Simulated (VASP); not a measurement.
# SnAs (P1) in VASP: notebook, part 3 of 3

VASP 6.6.1. The steps go on from the part before.

**6. Single point, r2SCAN**

This run uses another cell than the first one, of 23.38 Å³/atom.

POSCAR

```
SnAs
1.0
    0.0017100000      2.8863100000      2.8930100000
    2.8973600000      0.0320100000      2.8627100000
    2.8748600000      2.8335200000      0.0545100000
Sn As
1 1
Direct
    0.9956600000      0.9983000000      0.0118100000
    0.4906155744      0.5066705697      0.5113450417
```

INCAR.step1

```
PREC     = Accurate       # precision mode
ENCUT    = 520            # plane-wave cutoff, eV
ISMEAR   = 1              # smearing method
SIGMA    = 0.1            # smearing width, eV
LREAL    = F              # projectors in reciprocal space
LASPH    = T              # aspherical terms in the spheres
NELM     = 80             # most SCF steps
NBANDS   = 16             # bands
GGA      = PE             # functional
ALGO     = Normal         # electronic algorithm
EDIFF    = 1E-4           # SCF threshold, eV
LWAVE    = T              # write WAVECAR
LCHARG   = F              # write CHGCAR
```

INCAR.step2

```
PREC     = Accurate       # precision mode
ENCUT    = 520            # plane-wave cutoff, eV
EDIFF    = 1E-7           # SCF threshold, eV
ISMEAR   = 1              # smearing method
SIGMA    = 0.1            # smearing width, eV
LREAL    = F              # projectors in reciprocal space
LASPH    = T              # aspherical terms in the spheres
NELM     = 80             # most SCF steps
ALGO     = Normal         # electronic algorithm
ISIF     = 2              # what is computed and relaxed
LWAVE    = F              # write WAVECAR
LCHARG   = T              # write CHGCAR
METAGGA  = R2SCAN         # meta-GGA
LMIXTAU  = T            
LELF     = T              # ELF
LVHAR    = T            
NBANDS   = 16             # bands
ISTART   = 1
```

KPOINTS

```
Automatic mesh
0
Gamma
  6 6 6
```

Potentials or basis: VASP PAW PBE potentials, release 64 (Sn_d, As).

Started as:

```sh
$ cat potpaw_PBE.64/Sn_d/POTCAR potpaw_PBE.64/As/POTCAR > POTCAR
$ cp INCAR.step1 INCAR
$ mpirun -np 1 vasp_std > vasp.out
$ cp INCAR.step2 INCAR
$ mpirun -np 1 vasp_std > vasp.out
```

OUTCAR:

```text
PREC = Accurate
   ENCUT = 520
   EDIFF = 1E-7
   ISMEAR = 1
   LREAL = F
   LASPH = T
   NELM = 80
   ISIF = 2
   METAGGA = R2SCAN
   ISTART = 1

 ion  position               nearest neighbor table
   1  0.996  0.998  0.012-   2 2.83   2 2.84   2 2.86   2 2.86   2 2.86   2 2.91
   2  0.491  0.507  0.511-   1 2.83   1 2.84   1 2.86   1 2.86   1 2.86   1 2.91

  LATTYP: Found a triclinic cell.
 ALAT       =     4.0369080928
 B/A-ratio  =     1.4294598906
 C/A-ratio  =     1.0123092656
 COS(alpha) =     0.0008451242
 COS(beta)  =     0.5056020245
 COS(gamma) =     0.7096622321

  Lattice vectors:

 A1 = (  -2.8748600000,  -2.8335200000,  -0.0545100000)
 A2 = (  -5.7705100000,   0.0207800000,  -0.0242100000)
 A3 = (  -0.0017100000,  -2.8863100000,  -2.8930100000)

Analysis of symmetry for initial positions (statically):
=====================================================================
 Subroutine PRICEL returns:
 Original cell was already a primitive cell.

 Routine SETGRP: Setting up the symmetry group for a
 triclinic supercell.

 Subroutine GETGRP returns: Found  1 space group operations
 (whereof  1 operations were pure point group operations)
 out of a pool of  2 trial point group operations.

The static configuration has the point symmetry C_1 .

Analysis of symmetry for dynamics (positions and initial velocities):
=====================================================================
 Subroutine PRICEL returns:
 Original cell was already a primitive cell.

 Routine SETGRP: Setting up the symmetry group for a
 triclinic supercell.

 Subroutine GETGRP returns: Found  1 space group operations
 (whereof  1 operations were pure point group operations)
 out of a pool of  2 trial point group operations.

The dynamic configuration has the point symmetry C_1 .

 Subroutine INISYM returns: Found  1 space group operations
 (whereof  1 operations are pure point group operations),
 and found     1 'primitive' translations

----------------------------------------------------------------------------------------

                                     Primitive cell

  volume of cell :      46.7689

  direct lattice vectors                    reciprocal lattice vectors
     0.001710000  2.886310000  2.893010000    -0.173401601  0.172592392  0.173570561
     2.897360000  0.032010000  2.862710000     0.171910605 -0.177829851  0.177316397
     2.874860000  2.833520000  0.054510000     0.174690109  0.179118971 -0.178807400

  length of vectors
     4.086599467  4.073184031  4.036908093     0.299971647  0.304331754  0.307526139

  position of ions in fractional coordinates (direct lattice)
     0.995660000  0.998300000  0.011810000
     0.490615574  0.506670570  0.511345042

  ion indices of the primitive-cell ions
   primitive index   ion index
                 1           1
                 2           2

----------------------------------------------------------------------------------------

 KPOINTS: Automatic mesh

Automatic generation of k-mesh.
 Grid dimensions read from file:
 generate k-points for:    6    6    6

 Generating k-lattice:

  Cartesian coordinates                     Fractional coordinates (reciprocal lattice)
    -0.028900267  0.028765399  0.028928427     0.166666667 -0.000000000 -0.000000000
     0.028651768 -0.029638308  0.029552733    -0.000000000  0.166666667 -0.000000000
     0.029115018  0.029853162 -0.029801233     0.000000000  0.000000000  0.166666667

  Length of vectors
     0.049995274  0.050721959  0.051254356

  Shift w.r.t. Gamma in fractional coordinates (k-lattice)
     0.000000000  0.000000000  0.000000000

 Subroutine IBZKPT returns following result:
 ===========================================

 Found    112 irreducible k-points:

 Following reciprocal coordinates:
            Coordinates               Weight
  0.000000  0.000000  0.000000      1.000000
  0.166667  0.000000  0.000000      2.000000
  0.333333  0.000000  0.000000      2.000000
  0.500000  0.000000  0.000000      1.000000
 -0.000000  0.166667 -0.000000      2.000000
  0.166667  0.166667 -0.000000      2.000000
[... 16 lines left out ...]
  0.333333 -0.000000  0.166667      2.000000
  0.500000 -0.000000  0.166667      2.000000
 [... further k-points ...]
   k-points           NKPTS =    112   k-points in BZ     NKDIM =    112   number of bands    NBANDS=     16
   number of dos      NEDOS =    301   number of ions     NIONS =      2
   total plane-waves  NPLWV =  27000
   dimension x,y,z NGX =    30 NGY =   30 NGZ =   30
   dimension x,y,z NGXF=    60 NGYF=   60 NGZF=   60
   ions per type =               1   1
   NGX,Y,Z   is equivalent  to a cutoff of  12.20, 12.24, 12.35 a.u.
   NGXF,Y,Z  is equivalent  to a cutoff of  24.41, 24.49, 24.71 a.u.
 SYSTEM =  unknown system
   PREC   = accura    normal or accurate (medium, high low for compatibility)
   ISTART =      1    job   : 0-new  1-cont  2-samecut
   ICHARG =      0    charge: 1-file 2-atom 10-const
   ISPIN  =      1    spin polarized calculation?
   LNONCOLLINEAR =      F non collinear calculations
   LSORBIT =      F    spin-orbit coupling
   LASPH  =      T    aspherical Exc in radial PAW
   ENCUT  =  520.0 eV  38.22 Ry    6.18 a.u.   7.60  7.57  7.51*2*pi/ulx,y,z
   NELM   =     80;   NELMIN=  2; NELMDL=  0     # of ELM steps
   EDIFF  = 0.1E-06   stopping-criterion for ELM
   LREAL  =      F    real-space projection
   EDIFFG = 0.1E-05   stopping-criterion for IOM
   NSW    =      0    number of steps for IOM
   IBRION =     -1    ionic relax: 0-MD 1-quasi-New 2-CG
   NFREE  =      0    steps in history (QN), initial steepest desc. (CG)
   ISIF   =      2    stress and relaxation
   ISYM   =      2    0-nonsym 1-usesym 2-fastsym
   POTIM  = 0.5000    time-step for ionic-motion
   TEBEG  =    0.0;   TEEND  =   0.0 temperature during run
   PSTRESS=    0.0 pullay stress
   NELECT =      19.0000    total number of electrons
   NUPDOWN=      -1.0000    fix difference up-down
   EMIN   =  10.00;   EMAX   =-10.00  energy-range for DOS
   EFERMI =   0.00;   METHOD = LEGACY
   ISMEAR =     1;   SIGMA  =   0.10  broadening in eV -4-tet -1-fermi 0-gaus
   EFERMI_NEDOS =   21; number of points for ismear=-14 and -15
   IALGO  =     38    algorithm
   IMIX   =      4    mixing-type and parameters
     AMIX     =   0.40;   BMIX     =  1.00
     AMIX_MAG =   1.60;   BMIX_MAG =  1.00
  volume/ion in A,a.u.               =      23.38       157.81
  Fermi-wavevector in a.u.,A,eV,Ry     =   1.212477  2.291250 20.001945  1.470102
  Thomas-Fermi vector in A             =   2.347960
   LORBIT       =      0    0 simple, 1 ext, 2 COOP (PROOUT), +10 PAW based schemes
   METAGGA = R2SCAN    functional components
   LHFCALC =     F    Hartree Fock is set to
   AEXX    =    0.0000 exact exchange contribution
   IVDW    =     0    specifies the selected vdW correction
   LEPSILON=     F    determine dielectric tensor
   LRPA    =     F    only Hartree local field effects (RPA)
 non-spin polarized calculation
 Methfessel and Paxton  Order N= 1 SIGMA  =   0.10
  energy-cutoff  :      520.00
  volume of cell :       46.77
 maximum number of plane-waves:      1282
   NGX = 15   NGY = 15   NGZ = 15

 number of electron      19.0000001 magnetization

 Free energy of the ion-electron system (eV)
  ---------------------------------------------------
  ext. energy  EPLUGINS =         0.00000000
  ---------------------------------------------------
  free energy    TOTEN  =       -39.49917307 eV

  energy without entropy =      -39.49946092  energy(sigma->0) =      -39.49926902

 E-fermi :   6.6813     XC(G=0): -10.9845

 val. band max:        6.6522228774   @ k =  -0.1667  -0.3333   0.1667
 cond. band min:       6.6941384203   @ k =  -0.3333   0.1667   0.1667
 fundamental gap:      0.0419155429
 Fermi energy:         6.6813389364

 k-point     1 :       0.0000    0.0000    0.0000
  band No.  band energies     occupation
      1     -15.3057      2.00000
      2     -15.3003      2.00000
      3     -15.2848      2.00000
      4     -15.2836      2.00000
      5     -15.2813      2.00000
      6      -6.8180      2.00000
[... 8 lines left out ...]
     15      13.3550      0.00000
     16      13.7181      0.00000
[... 419 lines left out ...]
 k-point    24 :       0.5000   -0.0000    0.1667
  band No.  band energies     occupation
      1     -15.3259      2.00000
      2     -15.3119      2.00000
      3     -15.2780      2.00000
      4     -15.2670      2.00000
      5     -15.2573      2.00000
      6      -4.5769      2.00000
[... 8 lines left out ...]
     15      18.1116      0.00000
     16      18.4787      0.00000

 [... further k-points ...]
[... 5 lines left out ...]
  --------------------------------------------------------------------------------------
  -------------------------------------------------------------------------------------
  Total        0.0053801      0.4740465      0.3760606      0.0886845     -0.2886386     -0.1112249
  in kB        0.1843087     16.2395672     12.8828296      3.0380925     -9.8879858     -3.8102670
  external PRESSURE =       9.7689019 kB  Pullay stress =       0.0000000 kB

 VOLUME and BASIS-vectors are now :
 -----------------------------------------------------------------------------
  energy-cutoff  :      520.00
  volume of cell :       46.77
      direct lattice vectors                 reciprocal lattice vectors
     0.001710000  2.886310000  2.893010000    -0.173401601  0.172592392  0.173570561
     2.897360000  0.032010000  2.862710000     0.171910605 -0.177829851  0.177316397
     2.874860000  2.833520000  0.054510000     0.174690109  0.179118971 -0.178807400

 POSITION                                       TOTAL-FORCE (eV/Angst)
 -----------------------------------------------------------------------------------
      2.92809      2.93920      5.73894         0.015178     -0.030769      0.018698
      2.93889      2.88119      2.89768        -0.015178      0.030769     -0.018698
 -----------------------------------------------------------------------------------
    total drift:                               -0.000301      0.000156     -0.000208

  FREE ENERGIE OF THE ION-ELECTRON SYSTEM (eV)
  ---------------------------------------------------
  free  energy   TOTEN  =       -39.4991730699 eV

  energy  without entropy=      -39.4994609190  energy(sigma->0) =      -39.49926902
```

It took 2.8 min on 1 thread of Intel Xeon 6975P-C (Granite Rapids), shared host; peak memory 0.24 GiB.

What came out:

| Property | Result |
| --- | --- |
| Free energy | -39.4992 eV |
| Pressure | 1.0 GPa |
| Largest force | 0.039 eV/Å |
| Band gap on the k mesh | zero (an odd number of electrons rules out a gap without spin polarisation) |

Forces on the atoms (eV/Å):
```
Sn   0.015 -0.031  0.019
As  -0.015  0.031 -0.019
```

Stress tensor (GPa, compression positive):
```
 0.02  0.30 -0.38
 0.30  1.62 -0.99
-0.38 -0.99  1.29
```

Levels at points of the mesh, in eV from the Fermi level:
| k point | band 6 | band 7 | band 8 | band 9 | band 10 | band 11 | band 12 | band 13 |
| --- | --- | --- | --- | --- | --- | --- | --- | --- |
| (0.00, 0.00, 0.00) | -13.50 | -2.13 | -1.21 | -0.90 | -0.77 | 5.85 | 6.20 | 6.33 |
| (0.50, 0.00, 0.00) | -11.37 | -8.58 | -0.48 | -0.29 | 1.47 | 1.89 | 2.04 | 3.15 |
| (0.00, 0.50, 0.00) | -11.31 | -8.47 | -0.52 | -0.44 | 1.43 | 1.71 | 1.78 | 2.95 |
| (0.50, 0.50, 0.00) | -10.69 | -5.79 | -5.34 | -3.35 | -3.13 | 3.38 | 8.07 | 8.50 |
| (0.00, 0.00, 0.50) | -11.27 | -8.40 | -0.57 | -0.54 | 1.33 | 1.62 | 1.65 | 2.81 |
| (0.50, 0.00, 0.50) | -10.67 | -5.80 | -5.36 | -3.35 | -3.15 | 3.37 | 8.09 | 8.45 |
| (0.00, 0.50, 0.50) | -10.81 | -5.79 | -5.20 | -3.40 | -2.97 | 3.45 | 8.30 | 8.46 |
| (0.50, 0.50, 0.50) | -11.37 | -8.59 | -0.48 | -0.29 | 1.48 | 1.92 | 2.02 | 3.16 |

Caveat: the PAW data sets were made with another functional, which shifts forces and pressure a little; spin-orbit coupling is left out, which moves the levels of the heavy elements.

**7. Summary**

| cell | gap on the mesh (eV) | pressure (GPa) | largest force (eV/Å) |
| --- | --- | --- | --- |
| a = 4.080, b = 4.066, c = 4.030 Å, angles 58.6, 59.6, 59.8°, 2 atoms, atomic positions A | none | 1.4 | 0.04 |
| a = 4.087, b = 4.073, c = 4.037 Å, angles 58.6, 59.6, 59.8°, 2 atoms, atomic positions A | none | 1.0 | 0.04 |
| a = 4.087, b = 4.073, c = 4.037 Å, angles 58.6, 59.6, 59.8°, 2 atoms, atomic positions B | none | 1.0 | 0.04 |
| a = 4.087, b = 4.073, c = 4.037 Å, angles 58.6, 59.6, 59.8°, 2 atoms, atomic positions C | none | 1.0 | 0.04 |
| a = 4.087, b = 4.073, c = 4.037 Å, angles 58.6, 59.6, 59.8°, 2 atoms, atomic positions D | none | 1.0 | 0.04 |

Alike in all rows: task single point; level r2SCAN; potentials or basis VASP PAW PBE potentials, release 64 (Sn_d, As); no spin polarisation; k mesh 6 × 6 × 6; cutoff (eV) 520; smearing methfessel-paxton 0.1 eV.

Caveats: the PAW data sets were made with another functional, which shifts forces and pressure a little; spin-orbit coupling is left out, which moves the levels of the heavy elements.

Absolute energies hang on the potentials; compare differences alone.

The gap in the log of VASP goes by the Fermi energy; the results here count the filled bands.